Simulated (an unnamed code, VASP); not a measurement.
# Al3Ga13O24 (Ga1.6Al0.4O3, monoclinic beta-Ga2O3 type) in two plane-wave programs

One calculation is typed for both programs; each brings its own data sets. How far apart do they land? The cell is invented: As first built, before any earlier steps moved the atoms or strained the cell (in the runner's words): 1x2x2 conventional cells of the Ga2O3 type (80 atoms: 48 O, 6 Al, 26 Ga); Ga/Al share their sites, the best of 600 random draws by like-pair counts in two shells; start lattice by linear mixing of the end members' cells; atoms moved at random by 0.02 A. It may not be a known or stable phase. The structure shown is the start of the unnamed-code relaxation below; VASP solves that cell, so the two are compared at the walk's first step.

Program: the unnamed code. Level of theory: plane waves, with VASP 6.6.1 beside it; PBE. Results are calculated unless marked as measured.

## (1) Starting point

The cell holds 80 atoms: 48 O, 6 Al and 26 Ga. Cell: a = 12.130 Å, b = 6.023 Å, c = 11.525 Å, α = 90.0°, β = 103.8°, γ = 90.0°. It derives from Ga2O3 (Ga2O3 type, space group 12), repeated 1×2×2. As first built, before any earlier steps moved the atoms or strained the cell (in the runner's words): 1x2x2 conventional cells of the Ga2O3 type (80 atoms: 48 O, 6 Al, 26 Ga); Ga/Al share their sites, the best of 600 random draws by like-pair counts in two shells; start lattice by linear mixing of the end members' cells; atoms moved at random by 0.02 A.

## (2) the unnamed code: relaxation, PBE

The unnamed code runs on its default PAW (the set named soft_2) files.

The two programs are compared at the cell with which this relaxation starts, whose forces are those of its first step.

File input.yaml:

```yaml
crystal:
  lattice:
    - [12.1302, 0.0, 0.0]
    - [0.0, 6.02336, 0.0]
    - [-2.75352, 0.0, 11.19161]
  atoms:
    - { symbol: O, position: [0.16514, 0.99448, 0.0562] }
    - { symbol: O, position: [0.33463, 0.2496, 0.44268] }
    - { symbol: O, position: [0.17317, 0.99948, 0.28149] }
    - { symbol: O, position: [0.32831, 0.25467, 0.21863] }
    - { symbol: O, position: [0.4952, 0.00369, 0.12689] }
    - { symbol: O, position: [0.00405, 0.25072, 0.37212] }
    - { symbol: O, position: [0.66327, 0.24912, 0.05462] }
    - { symbol: O, position: [0.83504, 0.99536, 0.44509] }
    - { symbol: O, position: [0.67053, 0.24866, 0.28432] }
    - { symbol: O, position: [0.82708, 0.0004, 0.21621] }
    - { symbol: O, position: [0.99975, 0.25214, 0.12618] }
    - { symbol: O, position: [0.50043, 0.00244, 0.36919] }
    - { symbol: O, position: [0.16441, 1.0, 0.55629] }
    - { symbol: O, position: [0.33564, 0.25359, 0.94354] }
    - { symbol: O, position: [0.17463, 0.00281, 0.78179] }
    - { symbol: O, position: [0.32661, 0.25863, 0.7185] }
    - { symbol: O, position: [0.49733, 0.0011, 0.62645] }
    - { symbol: O, position: [0.00137, 0.24831, 0.87146] }
    - { symbol: O, position: [0.66725, 0.24731, 0.55522] }
    - { symbol: O, position: [0.83375, 0.00379, 0.9491] }
    - { symbol: O, position: [0.67129, 0.24129, 0.78195] }
    - { symbol: O, position: [0.82631, 0.00066, 0.71826] }
    - { symbol: O, position: [0.99545, 0.25176, 0.62804] }
    - { symbol: O, position: [0.50715, 0.99546, 0.87416] }
    - { symbol: O, position: [0.16408, 0.49877, 0.0513] }
    - { symbol: O, position: [0.33745, 0.74649, 0.44473] }
    - { symbol: O, position: [0.1734, 0.50005, 0.28149] }
    - { symbol: O, position: [0.32715, 0.74938, 0.21837] }
    - { symbol: O, position: [0.49511, 0.49679, 0.12621] }
    - { symbol: O, position: [0.00266, 0.7449, 0.37128] }
    - { symbol: O, position: [0.66555, 0.75186, 0.05784] }
    - { symbol: O, position: [0.8344, 0.50212, 0.44403] }
    - { symbol: O, position: [0.67222, 0.74624, 0.2818] }
    - { symbol: O, position: [0.82715, 0.49771, 0.21683] }
    - { symbol: O, position: [0.99691, 0.74672, 0.12997] }
    - { symbol: O, position: [0.50365, 0.50425, 0.37415] }
    - { symbol: O, position: [0.16314, 0.50633, 0.55495] }
    - { symbol: O, position: [0.3356, 0.75273, 0.94533] }
    - { symbol: O, position: [0.17587, 0.50204, 0.78298] }
    - { symbol: O, position: [0.32684, 0.74725, 0.7188] }
    - { symbol: O, position: [0.49464, 0.49788, 0.62987] }
    - { symbol: O, position: [0.00707, 0.75312, 0.87315] }
    - { symbol: O, position: [0.66493, 0.75364, 0.558] }
    - { symbol: O, position: [0.83682, 0.49902, 0.94577] }
    - { symbol: O, position: [0.67554, 0.74959, 0.77793] }
    - { symbol: O, position: [0.8263, 0.49967, 0.71946] }
    - { symbol: O, position: [0.99815, 0.75198, 0.62844] }
    - { symbol: O, position: [0.50027, 0.50774, 0.86519] }
    - { symbol: Al, position: [0.83941, 0.25233, 0.84263] }
    - { symbol: Al, position: [0.15809, 0.74919, 0.15878] }
    - { symbol: Al, position: [0.59059, 0.75452, 0.39812] }
    - { symbol: Al, position: [0.90855, 0.50275, 0.10297] }
    - { symbol: Al, position: [0.84141, 0.74701, 0.34238] }
    - { symbol: Al, position: [0.90727, 0.49414, 0.60467] }
    - { symbol: Ga, position: [0.09013, 0.99699, 0.39607] }
    - { symbol: Ga, position: [0.41168, 0.24896, 0.10371] }
    - { symbol: Ga, position: [0.15956, 0.25625, 0.15508] }
    - { symbol: Ga, position: [0.34229, 0.0023, 0.34494] }
    - { symbol: Ga, position: [0.59115, 0.24845, 0.39838] }
    - { symbol: Ga, position: [0.90833, 0.99879, 0.10164] }
    - { symbol: Ga, position: [0.66007, 0.99918, 0.15722] }
    - { symbol: Ga, position: [0.84143, 0.2572, 0.34581] }
    - { symbol: Ga, position: [0.08896, 0.99891, 0.89558] }
    - { symbol: Ga, position: [0.41049, 0.25012, 0.60145] }
    - { symbol: Ga, position: [0.16113, 0.24909, 0.65741] }
    - { symbol: Ga, position: [0.34098, 0.99837, 0.84315] }
    - { symbol: Ga, position: [0.58838, 0.25001, 0.89913] }
    - { symbol: Ga, position: [0.91069, 0.00185, 0.60226] }
    - { symbol: Ga, position: [0.65968, 0.00379, 0.65721] }
    - { symbol: Ga, position: [0.09161, 0.49544, 0.40184] }
    - { symbol: Ga, position: [0.40793, 0.75499, 0.10216] }
    - { symbol: Ga, position: [0.33995, 0.49743, 0.3439] }
    - { symbol: Ga, position: [0.65907, 0.4966, 0.15799] }
    - { symbol: Ga, position: [0.09175, 0.50109, 0.89934] }
    - { symbol: Ga, position: [0.40958, 0.74528, 0.60247] }
    - { symbol: Ga, position: [0.15832, 0.7553, 0.65396] }
    - { symbol: Ga, position: [0.34573, 0.50252, 0.84585] }
    - { symbol: Ga, position: [0.59289, 0.74934, 0.89758] }
    - { symbol: Ga, position: [0.66192, 0.49822, 0.65999] }
    - { symbol: Ga, position: [0.84499, 0.74909, 0.84313] }
kpoints:
  mp_grid: { grid: [2, 3, 2], shift: [0.5, 0.0, 0.5] }
hamiltonian:
  xc: pbe
scf:
  occupations: { method: fixed }
output:
  forces: true
  stress: true
relax:
  f_tol: 0.02
  max_steps: 45
  cell: { stress_tol: 0.1 }
```

Run with:

```sh
dft run input.yaml --threads 8 --pin off --max-ram 15360MiB --backend cpu --events-out ev --progress --plain --runs-dir out
```

Numbers of over 12 decimals in the logs are rounded to 6 here.

Log:

```text
The last accepted step is kept in <dir> (removed where the run ends without a failure and the disk answers)
Engine: dft, x86_64-unknown-linux-gnu
Pseudopotentials: kind: paw
Pseudopotential: O, paw, valence charge 6, recommended cutoff 420 eV (normal), O.paw
Pseudopotential: Al, paw, valence charge 3, recommended cutoff 420 eV (normal), Al.paw
Pseudopotential: Ga, paw, valence charge 13, recommended cutoff 420 eV (normal), Ga.paw
Functional definition: PBE
  parameter kappa = 0.804
  parameter beta = 0.066725
  exchange = pbe_x(kappa = kappa, mu = beta*pi^2/3)
  correlation = pbe_c(beta = beta)
Crystal: 80 atoms, lattice volume = 817.710 Å³
Basis set: ecut = 420 eV, 15985 PW (Γ), exchange–correlation on 180×90×160 points (8 copies of the dense FFT grid, shifted against one another)
Bands: 402, of which v1, the nominal top of the filled ones, is band 322 counted from 1 (321 counted from 0)
Symmetry: 1 space group operations
Space group: P1 (ITA 1), of the structure as read, at distance tolerance 9.4e-5 Å
k-points: 6 of 12 (time reversal used)
Non-local potential: O, projectors of the file, l = 0: 2, l = 1: 2, l = 2: 1
Non-local potential: Al, projectors of the file, l = 0: 2, l = 1: 2, l = 2: 1
Non-local potential: Ga, projectors of the file, l = 0: 2, l = 1: 2, l = 2: 3, l = 3: 1
PAW form: soft (Blöchl's): semilocal exchange-correlation on the pseudo side does not see the compensation charge
PAW one-centre angular grid: O, 110 points (default); XC on 64 Gauss nodes
PAW one-centre angular grid: Al, 110 points (default); XC on 64 Gauss nodes
PAW one-centre angular grid: Ga, 590 points (default); XC on 64 Gauss nodes
Initial density: superposition of atomic densities (neutral atoms: chi_scale 0, normalization atom), corrected by the library's trained network
Initial wavefunctions: pseudopotential atomic-orbital guess
Functional: x = pbe(κ = 0.804, μ = 0.219515), c = pbe(β = 0.066725)
SCF iter   1: F=—  HF=-128861.560139 eV  |F-HF|=—  |Δ(HF+E_count)|=         —  Δρ=1.33e-3  dr2=1.33e-2  ethr=1.77e-3  ⟨swp⟩=5.0  Hψ=6936  notcnv=0  defer=468
preconditioner: auto → Resta (q_TF=auto, 2.622 Å⁻¹)  ε∞=4.4  [insulator: Δε(μ)=3.172 eV  Ē_g=17.793 eV  n_scr=246 (ndim 8)  ℏωp=33.0 eV  f_vac=0.005  ε∞_Penn≈4.4]
SCF iter   2: F=—  HF=-128861.562556 eV  |F-HF|=—  |Δ(HF+E_count)|=   2.42e-3  Δρ=7.10e-4  dr2=3.98e-3  ethr=2.07e-6  ⟨swp⟩=2.0  Hψ=4524  notcnv=0  defer=468
SCF iter   3: F=—  HF=-128861.565416 eV  |F-HF|=—  |Δ(HF+E_count)|=   2.86e-3  Δρ=3.27e-4  dr2=8.92e-4  ethr=6.18e-7  ⟨swp⟩=2.0  Hψ=3822  notcnv=0  defer=468
SCF iter   4: F=—  HF=-128861.565299 eV  |F-HF|=—  |Δ(HF+E_count)|=   1.17e-4  Δρ=9.12e-5  dr2=6.13e-5  ethr=1.39e-7  ⟨swp⟩=2.0  Hψ=3799  notcnv=0  defer=461
SCF iter   5: F=—  HF=-128861.564889 eV  |F-HF|=—  |Δ(HF+E_count)|=   4.10e-4  Δρ=5.13e-5  dr2=1.74e-5  ethr=9.53e-9  ⟨swp⟩=2.0  Hψ=3913  notcnv=0  defer=458
SCF iter   6: F=—  HF=-128861.564888 eV  |F-HF|=—  |Δ(HF+E_count)|=   1.23e-6  Δρ=1.42e-5  dr2=1.62e-6  ethr=2.70e-9  ⟨swp⟩=2.0  Hψ=3871  notcnv=0  defer=458
SCF iter   7: F=—  HF=-128861.564888 eV  |F-HF|=—  |Δ(HF+E_count)|=   5.30e-7  Δρ=5.49e-6  dr2=2.23e-7  ethr=2.52e-10  ⟨swp⟩=2.0  Hψ=3665  notcnv=0  defer=458
SCF iter   8: F=-128861.564888 eV  HF=-128861.564888 eV  |F-HF|=7.12e-8  |Δ(HF+E_count)|=   1.14e-7  Δρ=3.86e-6  dr2=9.32e-8  ethr=1.55e-11  ⟨swp⟩=4.0  Hψ=7475  notcnv=0
SCF 1 converged in 8 iterations: F = -128861.564888 eV  dr2 = 9.32e-8
  greatest PAW one-centre occupation: 0.998 electrons in one spin orbital (limit 2), on the Ga atom at site 78 (counted from 0), in its partial waves of l = 2
relax step   1: F+E_penalty+E_count = -128861.56488836 eV  Δ(F+E_penalty+E_count) = +0.000e0 eV  max|allowed force component| = 2.387e0 eV/Å  Δτ_max = 0.0000 Å  P = +10.023 GPa  Ω = 817.710 Å³  (8 SCF iters, dr2 threshold 1.00e-7 eV, accepted)
Crystal: 80 atoms, lattice volume = 841.235 Å³
Basis set: ecut = 420 eV, 16425 PW (Γ), exchange–correlation on 180×90×160 points (8 copies of the dense FFT grid, shifted against one another)
Initial density: handed on by an earlier stage of this run
Initial wavefunctions: those handed on with the density
iter 1 solved again at ethr=7.52e-5 eV; its pass at ethr=3.10e-3 eV (dr2=4.84e-1 eV) is discarded
SCF iter   1: F=—  HF=-128863.901229 eV  |F-HF|=—  |Δ(HF+E_count)|=         —  Δρ=1.03e-2  dr2=4.81e-1  ethr=7.52e-5  ⟨swp⟩=1.2  Hψ=9583  notcnv=0  defer=467
preconditioner: auto → Resta (q_TF=auto, 2.609 Å⁻¹)  ε∞=4.4  [insulator: Δε(μ)=2.921 eV  Ē_g=17.517 eV  n_scr=252 (ndim 8)  ℏωp=32.5 eV  f_vac=0.011  ε∞_Penn≈4.4]
SCF iter   2: F=—  HF=-128863.786718 eV  |F-HF|=—  |Δ(HF+E_count)|=   1.15e-1  Δρ=4.58e-3  dr2=8.56e-2  ethr=7.47e-5  ⟨swp⟩=3.0  Hψ=3902  notcnv=0  defer=468
[...]
atom  52  Al     0.00098663    -0.00107808     0.00534186
  atom  53  Al    -0.00655062    -0.00280797    -0.00257609
  atom  54  Al     0.00154885     0.00175873     0.00351080
  atom  55  Ga    -0.00166490    -0.00013726    -0.00054506
  atom  56  Ga     0.00403751     0.00031975     0.00036411
  atom  57  Ga     0.00056679    -0.00171511    -0.00046527
  atom  58  Ga    -0.00139757     0.00085466     0.00041529
  atom  59  Ga    -0.00443432     0.00054218    -0.00036535
  atom  60  Ga     0.00425577     0.00096524    -0.00033437
  atom  61  Ga    -0.00059923     0.00064645     0.00087923
  atom  62  Ga     0.00079764    -0.00018199    -0.00548574
  atom  63  Ga    -0.00253824     0.00003998     0.00152756
  atom  64  Ga     0.00200482     0.00009766    -0.00022098
  atom  65  Ga     0.00299458    -0.00019752     0.00158570
  atom  66  Ga    -0.00024652     0.00123781     0.00057567
  atom  67  Ga    -0.00512754     0.00114476     0.00031178
  atom  68  Ga     0.00265414    -0.00061103     0.00015145
  atom  69  Ga    -0.00000833    -0.00261766     0.00089523
  atom  70  Ga    -0.00224901    -0.00053297    -0.00149575
  atom  71  Ga     0.00494101    -0.00049060     0.00210972
  atom  72  Ga    -0.00066190    -0.00075063    -0.00095705
  atom  73  Ga     0.00038611    -0.00035773     0.00098009
  atom  74  Ga    -0.00230709    -0.00006681    -0.00174393
  atom  75  Ga     0.00345467    -0.00038200     0.00137051
  atom  76  Ga     0.00328685     0.00004573     0.00135737
  atom  77  Ga    -0.00076826    -0.00102108    -0.00056530
  atom  78  Ga    -0.00204528    -0.00053455     0.00073846
  atom  79  Ga     0.00094687     0.00116076     0.00117789
  atom  80  Ga     0.00030918     0.00094194    -0.00392394
  max |Σ_I F_I| component: 3.66e-5 eV/Å
--- Stress (GPa, compression-positive) ---
        0.037164       0.000908      -0.001965
        0.000907       0.030351       0.001113
       -0.001965       0.001113       0.027771
  P = ⅓ Tr σ = 0.0318 GPa (0.318 kbar)
--- Relaxed structure (6 steps of the walk, 6 accepted, 2 SCFs on fresh bases) ---
  F+E_penalty+E_count = -128864.66457766 eV   max|allowed force component| = 6.550e-3 eV/Å   (the final SCF, on the basis selected at the relaxed cell)
  cell:  # Å, volume = 856.8423 Å³
    - [12.357829, -0.000414993, 0.015939]
    - [-0.000206068, 6.113668, -0.000492416]
    - [-2.790486, -0.000820724, 11.337545]
  atoms:
    - { symbol: O, position: [0.158801, 0.992471, 0.057285] }
    - { symbol: O, position: [0.337599, 0.249555, 0.444166] }
    - { symbol: O, position: [0.170554, 0.991244, 0.279026] }
    - { symbol: O, position: [0.326002, 0.249734, 0.217841] }
    - { symbol: O, position: [0.497650, -0.000471575, 0.129648] }
    - { symbol: O, position: [0.00382967, 0.250018, 0.370888] }
    - { symbol: O, position: [0.667301, 0.250499, 0.056464] }
    - { symbol: O, position: [0.837877, 0.991002, 0.443934] }
    - { symbol: O, position: [0.675795, 0.251781, 0.283465] }
    - { symbol: O, position: [0.828267, -0.0095587, 0.221166] }
    - { symbol: O, position: [0.992214, 0.259012, 0.129395] }
    - { symbol: O, position: [0.507687, -0.010252, 0.371780] }
    - { symbol: O, position: [0.161335, 0.998990, 0.553903] }
    - { symbol: O, position: [0.333676, 0.249805, 0.945823] }
    - { symbol: O, position: [0.171121, 0.00121389, 0.781364] }
    - { symbol: O, position: [0.325640, 0.249761, 0.717435] }
    - { symbol: O, position: [0.498293, 0.000689331, 0.629688] }
    - { symbol: O, position: [-6.27374201224995e-5, 0.250649, 0.870988] }
    - { symbol: O, position: [0.665175, 0.249982, 0.553428] }
    - { symbol: O, position: [0.838829, 0.0091992, 0.944437] }
    - { symbol: O, position: [0.680562, 0.252889, 0.785545] }
    - { symbol: O, position: [0.828018, 0.0078826, 0.720289] }
    - { symbol: O, position: [0.991614, 0.258591, 0.624624] }
    - { symbol: O, position: [0.504801, 1.002237, 0.872286] }
[...]
- { symbol: O, position: [0.498064, 0.499705, 0.629292] }
    - { symbol: O, position: [0.0028821, 0.750450, 0.869930] }
    - { symbol: O, position: [0.662553, 0.750111, 0.550131] }
    - { symbol: O, position: [0.842543, 0.492267, 0.948762] }
    - { symbol: O, position: [0.675942, 0.748670, 0.782711] }
    - { symbol: O, position: [0.830180, 0.492534, 0.716213] }
    - { symbol: O, position: [0.992150, 0.740906, 0.628191] }
    - { symbol: O, position: [0.504424, 0.498791, 0.872481] }
    - { symbol: Al, position: [0.842508, 0.252502, 0.842496] }
    - { symbol: Al, position: [0.155657, 0.749395, 0.158423] }
    - { symbol: Al, position: [0.592640, 0.749781, 0.397592] }
    - { symbol: Al, position: [0.909967, 0.501856, 0.102988] }
    - { symbol: Al, position: [0.841195, 0.747889, 0.342380] }
    - { symbol: Al, position: [0.908591, 0.500305, 0.601941] }
    - { symbol: Ga, position: [0.087947, 0.996772, 0.395838] }
    - { symbol: Ga, position: [0.410895, 0.250327, 0.102331] }
    - { symbol: Ga, position: [0.155512, 0.251146, 0.156390] }
    - { symbol: Ga, position: [0.341939, -0.00181334, 0.341139] }
    - { symbol: Ga, position: [0.588203, 0.250146, 0.396547] }
    - { symbol: Ga, position: [0.911000, 0.998803, 0.103450] }
    - { symbol: Ga, position: [0.661296, 0.999603, 0.159299] }
    - { symbol: Ga, position: [0.842668, 0.251229, 0.346946] }
    - { symbol: Ga, position: [0.088454, 1.001465, 0.898445] }
    - { symbol: Ga, position: [0.410491, 0.250182, 0.602845] }
    - { symbol: Ga, position: [0.155407, 0.250942, 0.655894] }
    - { symbol: Ga, position: [0.340871, 1.000681, 0.841798] }
    - { symbol: Ga, position: [0.593922, 0.250702, 0.898242] }
    - { symbol: Ga, position: [0.909795, -0.000889864, 0.602508] }
    - { symbol: Ga, position: [0.661420, -0.000499153, 0.656507] }
    - { symbol: Ga, position: [0.088284, 0.503053, 0.396057] }
    - { symbol: Ga, position: [0.409067, 0.750319, 0.102896] }
    - { symbol: Ga, position: [0.341917, 0.501986, 0.341731] }
    - { symbol: Ga, position: [0.661673, 0.501569, 0.159452] }
    - { symbol: Ga, position: [0.088739, 0.499675, 0.898684] }
    - { symbol: Ga, position: [0.411015, 0.750174, 0.602940] }
    - { symbol: Ga, position: [0.155691, 0.749141, 0.657148] }
    - { symbol: Ga, position: [0.340906, 0.499968, 0.842372] }
    - { symbol: Ga, position: [0.590282, 0.750382, 0.897777] }
    - { symbol: Ga, position: [0.661762, 0.500701, 0.656625] }
    - { symbol: Ga, position: [0.842405, 0.749174, 0.846281] }
```

Elapsed: 4.9 min, on 8 threads of Intel Xeon at 2.70GHz, shared host; peak memory 8.1 GiB.

(Continued in part 2 of 2.)

[Lines on the potential files, build, host, timing and source positions are cut from VASP's logs without a mark.]

[Logs are printed without paths, hosts, clocks, repeated set-up lines and the standing remarks that a program may print on its own settings, such as how far it seeks lower states.]

[Hosts, paths, dates, database ids (printed as entryN), source tags and the programs' standing remarks are cut or masked in the printed files.]

[VASP runs that did not converge can be left out without a line of their own.]
